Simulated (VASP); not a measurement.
# Zr2As (P4_2/mnm) in VASP: a series of runs, part 3 of 3

VASP 6.6.1. Earlier steps stand in the parts before.

### Step 4. Single point, r2SCAN

This run uses another cell than the first one, of 24.04 Å³/atom.

File POSCAR:

```
Zr2As
1.0
    6.1648133525      0.0000000000      0.0000000000
    0.0000000000      6.1648133525      0.0000000000
    0.0000000000      0.0000000000      3.7953987566
Zr As
4 2
Direct
    0.2950980384      0.2950980384      0.0000000000
    0.7049019616      0.7049019616      0.0000000000
    0.7950980384      0.2049019616      0.5000000000
    0.2049019616      0.7950980384      0.5000000000
    0.0000000000      0.0000000000      0.0000000000
    0.5000000000      0.5000000000      0.5000000000
```

File INCAR.step1:

```
SYSTEM = Zr2As
ALGO = Normal
EDIFF = 1E-4
ENCUT = 520
GGA = PE
ISMEAR = 0
LASPH = .TRUE.
LCHARG = .FALSE.
LREAL = .FALSE.
LWAVE = .TRUE.
NBANDS = 38
NELM = 80
PREC = Accurate
SIGMA = 0.1
```

File INCAR.step2:

```
SYSTEM = Zr2As
ALGO = Normal
EDIFF = 1E-6
ENCUT = 520
ISIF = 2
ISMEAR = 0
ISTART = 1
LASPH = .TRUE.
LCHARG = .FALSE.
LMIXTAU = .TRUE.
LREAL = .FALSE.
LWAVE = .FALSE.
METAGGA = R2SCAN
NBANDS = 38
NELM = 80
PREC = Accurate
SIGMA = 0.1
```

File KPOINTS:

```
k-points
0
G
  4 4 6
  0 0 0
```

Potentials or basis: VASP PAW PBE potentials, release 64 (Zr_sv, As).

Launch:

```sh
cat potpaw_PBE.64/Zr_sv/POTCAR potpaw_PBE.64/As/POTCAR > POTCAR
cp INCAR.step1 INCAR
mpirun -np 1 vasp_std > vasp.out
cp INCAR.step2 INCAR
mpirun -np 1 vasp_std > vasp.out
```

OUTCAR:

```text
SYSTEM = Zr2As
   EDIFF = 1E-6
   ENCUT = 520
   ISIF = 2
   ISMEAR = 0
   ISTART = 1
   LASPH = .TRUE.
   LREAL = .FALSE.
   METAGGA = R2SCAN
   NELM = 80
   PREC = Accurate

 ion  position               nearest neighbor table
   1  0.295  0.295  0.000-   5 2.57   6 2.61   6 2.61   2 3.57   4 3.66   3 3.66   4 3.66   3 3.66
                             4 3.66   4 3.66   3 3.66   3 3.66
   2  0.705  0.705  0.000-   5 2.57   6 2.61   6 2.61   1 3.57   4 3.66   3 3.66   4 3.66   3 3.66
                             3 3.66   3 3.66   4 3.66   4 3.66
   3  0.795  0.205  0.500-   6 2.57   5 2.61   5 2.61   4 3.57   1 3.66   1 3.66   2 3.66   2 3.66
                             2 3.66   2 3.66   1 3.66   1 3.66
   4  0.205  0.795  0.500-   6 2.57   5 2.61   5 2.61   3 3.57   1 3.66   1 3.66   2 3.66   2 3.66
                             1 3.66   1 3.66   2 3.66   2 3.66
   5  0.000  0.000  0.000-   1 2.57   2 2.57   3 2.61   4 2.61   3 2.61   4 2.61
   6  0.500  0.500  0.500-   3 2.57   4 2.57   1 2.61   2 2.61   1 2.61   2 2.61

  LATTYP: Found a simple tetragonal cell.
 ALAT       =     6.1648133525
 C/A-ratio  =     0.6156550960

  Lattice vectors:

 A1 = (   6.1648133525,   0.0000000000,   0.0000000000)
 A2 = (   0.0000000000,   6.1648133525,   0.0000000000)
 A3 = (   0.0000000000,   0.0000000000,   3.7953987566)

Analysis of symmetry for initial positions (statically):
=====================================================================
 Subroutine PRICEL returns:
 Original cell was already a primitive cell.

 Routine SETGRP: Setting up the symmetry group for a
 simple tetragonal supercell.

 Subroutine GETGRP returns: Found 16 space group operations
 (whereof  8 operations were pure point group operations)
 out of a pool of 16 trial point group operations.

The static configuration has the point symmetry D_2h.
 The point group associated with its full space group is D_4h.

Analysis of symmetry for dynamics (positions and initial velocities):
[... 142 lines left out ...]
  Thomas-Fermi vector in A             =   2.343940
   LORBIT       =      0    0 simple, 1 ext, 2 COOP (PROOUT), +10 PAW based schemes
   METAGGA = R2SCAN    functional components
   LHFCALC =     F    Hartree Fock is set to
   AEXX    =    0.0000 exact exchange contribution
   IVDW    =     0    specifies the selected vdW correction
   LEPSILON=     F    determine dielectric tensor
   LRPA    =     F    only Hartree local field effects (RPA)
 non-spin polarized calculation
 Gauss-broadening in eV      SIGMA  =   0.10
  energy-cutoff  :      520.00
  volume of cell :      144.24
 maximum number of plane-waves:      3912
 NGX is ok and might be reduce to    48
   NGX = 23   NGY = 23   NGZ = 15

 number of electron      58.0000001 magnetization

 Free energy of the ion-electron system (eV)
  ---------------------------------------------------
  ext. energy  EPLUGINS =         0.00000000
  ---------------------------------------------------
  free energy    TOTEN  =      -124.09306093 eV

  energy without entropy =     -124.08584531  energy(sigma->0) =     -124.08945312

 E-fermi :   7.2332     XC(G=0): -11.1026

 val. band max:        7.1315793679   @ k =   0.2500   0.2500   0.5000
 cond. band min:       7.3243097213   @ k =   0.2500   0.2500   0.1667
 fundamental gap:      0.1927303534
 Fermi energy:         7.2331750940

 k-point     1 :       0.0000    0.0000    0.0000
  band No.  band energies     occupation
      1     -43.8716      2.00000
      2     -43.8430      2.00000
      3     -43.8430      2.00000
      4     -43.8302      2.00000
      5     -21.5334      2.00000
      6     -21.2868      2.00000
[... 973 lines left out ...]
     37      10.1218      0.00000
     38      10.1218      0.00000

------------------------ aborting loop because EDIFF is reached ----------------------------------------

  FORCE on cell =-STRESS in cart. coord.  units (eV):
  Direction    XX          YY          ZZ          XY          YZ          ZX
  --------------------------------------------------------------------------------------
  -------------------------------------------------------------------------------------
  Total       -0.3228902     -0.3228902      0.0550154     -0.0000000      0.0000000      0.0000000
  in kB       -3.5864783     -3.5864783      0.6110790     -0.0000000      0.0000000      0.0000000
  external PRESSURE =      -2.1872926 kB  Pullay stress =       0.0000000 kB

 VOLUME and BASIS-vectors are now :
 -----------------------------------------------------------------------------
  energy-cutoff  :      520.00
  volume of cell :      144.24
      direct lattice vectors                 reciprocal lattice vectors
     6.164813353  0.000000000  0.000000000     0.162210913  0.000000000  0.000000000
     0.000000000  6.164813353  0.000000000     0.000000000  0.162210913  0.000000000
     0.000000000  0.000000000  3.795398757     0.000000000  0.000000000  0.263476927

 POSITION                                       TOTAL-FORCE (eV/Angst)
 -----------------------------------------------------------------------------------
      1.81922      1.81922      0.00000         0.009134      0.009134      0.000000
      4.34559      4.34559      0.00000        -0.009134     -0.009134     -0.000000
      4.90163      1.26318      1.89770         0.009134     -0.009134     -0.000000
      1.26318      4.90163      1.89770        -0.009134      0.009134      0.000000
      0.00000      0.00000      0.00000         0.000000      0.000000     -0.000000
      3.08241      3.08241      1.89770         0.000000      0.000000     -0.000000
 -----------------------------------------------------------------------------------
    total drift:                               -0.000000     -0.000000     -0.000000

  FREE ENERGIE OF THE ION-ELECTRON SYSTEM (eV)
  ---------------------------------------------------
  free  energy   TOTEN  =      -124.0930609331 eV

  energy  without entropy=     -124.0858453118  energy(sigma->0) =     -124.08945312
```

OUTCAR.step1:

```text
SYSTEM = Zr2As
   EDIFF = 1E-4
   ENCUT = 520
   GGA = PE
   ISMEAR = 0
[... 1225 lines left out ...]
      4.90163      1.26318      1.89770        -0.000132      0.000132      0.000000
      1.26318      4.90163      1.89770         0.000132     -0.000132     -0.000000
      0.00000      0.00000      0.00000         0.000000      0.000000      0.000000
      3.08241      3.08241      1.89770         0.000000      0.000000      0.000000
 -----------------------------------------------------------------------------------
    total drift:                               -0.000000     -0.000000     -0.000000

  FREE ENERGIE OF THE ION-ELECTRON SYSTEM (eV)
  ---------------------------------------------------
  free  energy   TOTEN  =       -46.3606128371 eV

  energy  without entropy=      -46.3501672405  energy(sigma->0) =      -46.35539004
```

OSZICAR.step1:

```text
N       E                     dE             d eps       ncg     rms          rms(c)
DAV:   1     0.552782687271E+03    0.55278E+03   -0.29715E+04  1824   0.146E+03
DAV:   2    -0.143411001691E+01   -0.55422E+03   -0.54233E+03  2064   0.416E+02
DAV:   3    -0.464993498086E+02   -0.45065E+02   -0.44449E+02  2880   0.927E+01
DAV:   4    -0.500959854784E+02   -0.35966E+01   -0.35878E+01  2818   0.234E+01
DAV:   5    -0.502746701069E+02   -0.17868E+00   -0.17863E+00  2602   0.427E+00    0.234E+01
DAV:   6    -0.465686642304E+02    0.37060E+01   -0.10623E+01  2060   0.134E+01    0.831E+00
DAV:   7    -0.463728371665E+02    0.19583E+00   -0.30023E+00  2712   0.607E+00    0.235E+00
DAV:   8    -0.463613189202E+02    0.11518E-01   -0.30566E-01  2382   0.219E+00    0.122E+00
DAV:   9    -0.463606975294E+02    0.62139E-03   -0.36229E-02  2480   0.897E-01    0.357E-01
DAV:  10    -0.463605744101E+02    0.12312E-03   -0.85530E-03  2316   0.447E-01    0.904E-02
DAV:  11    -0.463606128371E+02   -0.38427E-04   -0.40749E-04  2048   0.111E-01
   1 F= -.46360613E+02 E0= -.46355390E+02  d E =-.104456E-01
```

Wall time 4.4 min (1 thread of AMD EPYC 9R45 (Zen 5), shared host); peak memory 0.28 GiB.

What came out:

| Item | Value |
| --- | --- |
| Free energy | -124.0931 eV |
| Pressure | -0.2 GPa |
| Largest force | 0.013 eV/Å |
| Band gap on the k mesh | zero (bands 29 and 30 overlap by 1.79 eV) |

Forces in eV/Å, atoms in the order of the input:
```
Zr   0.009  0.009  0.000
Zr  -0.009 -0.009  0.000
Zr   0.009 -0.009  0.000
Zr  -0.009  0.009  0.000
As   0.000  0.000  0.000
As   0.000  0.000  0.000
```

Levels at points of the mesh, in eV from the Fermi level:
```tsv
k point	band 28	band 29	band 30	band 31	band 32	band 33
(0.00, 0.00, 0.00)	0.14	0.44	0.44	0.58	0.59	0.89
(0.50, 0.00, 0.00)	-0.77	0.99	0.99	1.02	1.02	1.31
(0.50, 0.50, 0.00)	-0.85	0.56	0.56	0.72	0.72	1.13
(0.00, 0.00, 0.50)	-1.02	-0.80	-0.80	1.73	1.73	1.99
(0.50, 0.00, 0.50)	-1.16	-0.43	-0.43	1.56	1.56	2.04
(0.50, 0.50, 0.50)	-0.70	-0.66	-0.66	0.76	0.76	2.16
```

Caveat: the PAW data sets were made with another functional, which shifts forces and pressure a little.

### Step 5. The runs side by side

```tsv
cell	k mesh	gap on the mesh (eV)	pressure (GPa)	largest force (eV/Å)
a = 6.145, b = 6.145, c = 3.811 Å, 6 atoms, atomic positions A	6 × 6 × 10	none	0.1	0.01
a = 5.734, b = 5.734, c = 3.499 Å, 6 atoms, atomic positions B	4 × 4 × 6	none	39.7	0.73
a = 6.165, b = 6.165, c = 3.795 Å, 6 atoms, atomic positions C	4 × 4 × 6	none	-0.2	0.01
```

Alike in all rows: task single point; level r2SCAN; potentials or basis VASP PAW PBE potentials, release 64 (Zr_sv, As); no spin polarisation; cutoff (eV) 520; smearing gaussian 0.1 eV.

Caveats: the PAW data sets were made with another functional, which shifts forces and pressure a little; the cell stands under pressure (at least some runs).

Absolute energies hang on the potentials; compare differences alone.

The gap in the log of VASP goes by the Fermi energy; the results here count the filled bands.